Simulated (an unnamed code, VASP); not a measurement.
ScB2 in VASP and in the unnamed code

```xyz
3
Lattice="3.1262 0.0000 0.0000 -1.5631 2.7074 0.0000 0.0000 0.0000 3.4836" Properties=species:S:1:pos:R:3 pbc="T T T"
Sc    0.0000    0.0000    0.0000
B     0.0000    1.8049    1.7418
B     1.5631    0.9025    1.7418
```

Alike in both runs: functional PBEsol; k mesh 15 × 15 × 12; occupations gaussian, width 0.1 eV; no spin polarisation.

The unnamed code relaxed the structure, and its values are those at the end. VASP's run is a single point on that final structure, the one shown.

```csv
,VASP,unnamed code
version,VASP 6.6.1,unnamed code
potentials or method,"VASP PAW PBE potentials, release 64 (Sc_sv, B), cutoff 520 eV","scalar-relativistic, plane waves, PAW"
valence electrons in the cell,17,17
```

VASP gave:

| Property | Result |
| --- | --- |
| gap on the k mesh at the Fermi level (eV) | none |
| pressure (GPa) | 0.6 |

What did the unnamed code give for the same quantities?

gap on the k mesh at the Fermi level (eV): none; pressure (GPa): 0.0.

VASP's potentials were made for PBE, not for PBEsol. A gap of «none» marks a metal or a gap that the smearing closes.

How long it took:

|  | VASP | unnamed code |
| --- | --- | --- |
| wall time | not given | 8.2 s |
| run on | 1 core | 4 threads |
| processor | Intel Xeon Platinum 8488C (Sapphire Rapids) | Intel Xeon Platinum 8223CL (Skylake/Cascade Lake) |
| launch command | `mpirun -np 1 vasp_std > vasp.out` | `dft run input.yaml --threads 4 --pin off --max-ram 10240MiB --backend cpu --events-out ev --progress --plain --runs-dir out` |

Each run was timed once on a shared host, so it is rough. The unnamed code's time covers its whole relaxation, of 7 steps. The unnamed code was a development build. These times show the scale of the cost.
